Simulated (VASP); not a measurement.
Here is a VASP 6.6.1 calculation.

Contents of INCAR:

```
PREC = Accurate ; ENCUT = 520
EDIFF = 1E-6 ; ISMEAR = 0
SIGMA = 0.05 ; LREAL = F
LASPH = T ; NELM = 80
ALGO = Fast ; ISIF = 2
LWAVE = F ; LCHARG = F
GGA = PS ; NELECT = 13.5
NBANDS = 12
```

KPOINTS

```
regular mesh
0
Gamma
  14 14 14
```

The input POSCAR:

```
Nb
1.0
    0.0000000000      2.1150000000      2.1150000000
    2.1150000000      0.0000000000      2.1150000000
    2.1150000000      2.1150000000      0.0000000000
Nb
1
Direct
    0.0000000000      0.0000000000      0.0000000000
```

Potentials or basis: VASP PAW PBE potentials, release 64 (Nb_sv).

Run with:

```sh
$ cat potpaw_PBE.64/Nb_sv/POTCAR > POTCAR
$ mpirun -np 1 vasp_std > vasp.out
```

Task: What does it give for the band gap on the k mesh?

Result: None (metal or under the smearing width).

Caveat: the cell is charged against a uniform background, so pressure and absolute levels hang on convention.

Run time: the PBEsol single point behind this needed 72 s on one MPI rank of AMD EPYC 7R43 (Zen 3). The host was shared with other jobs.
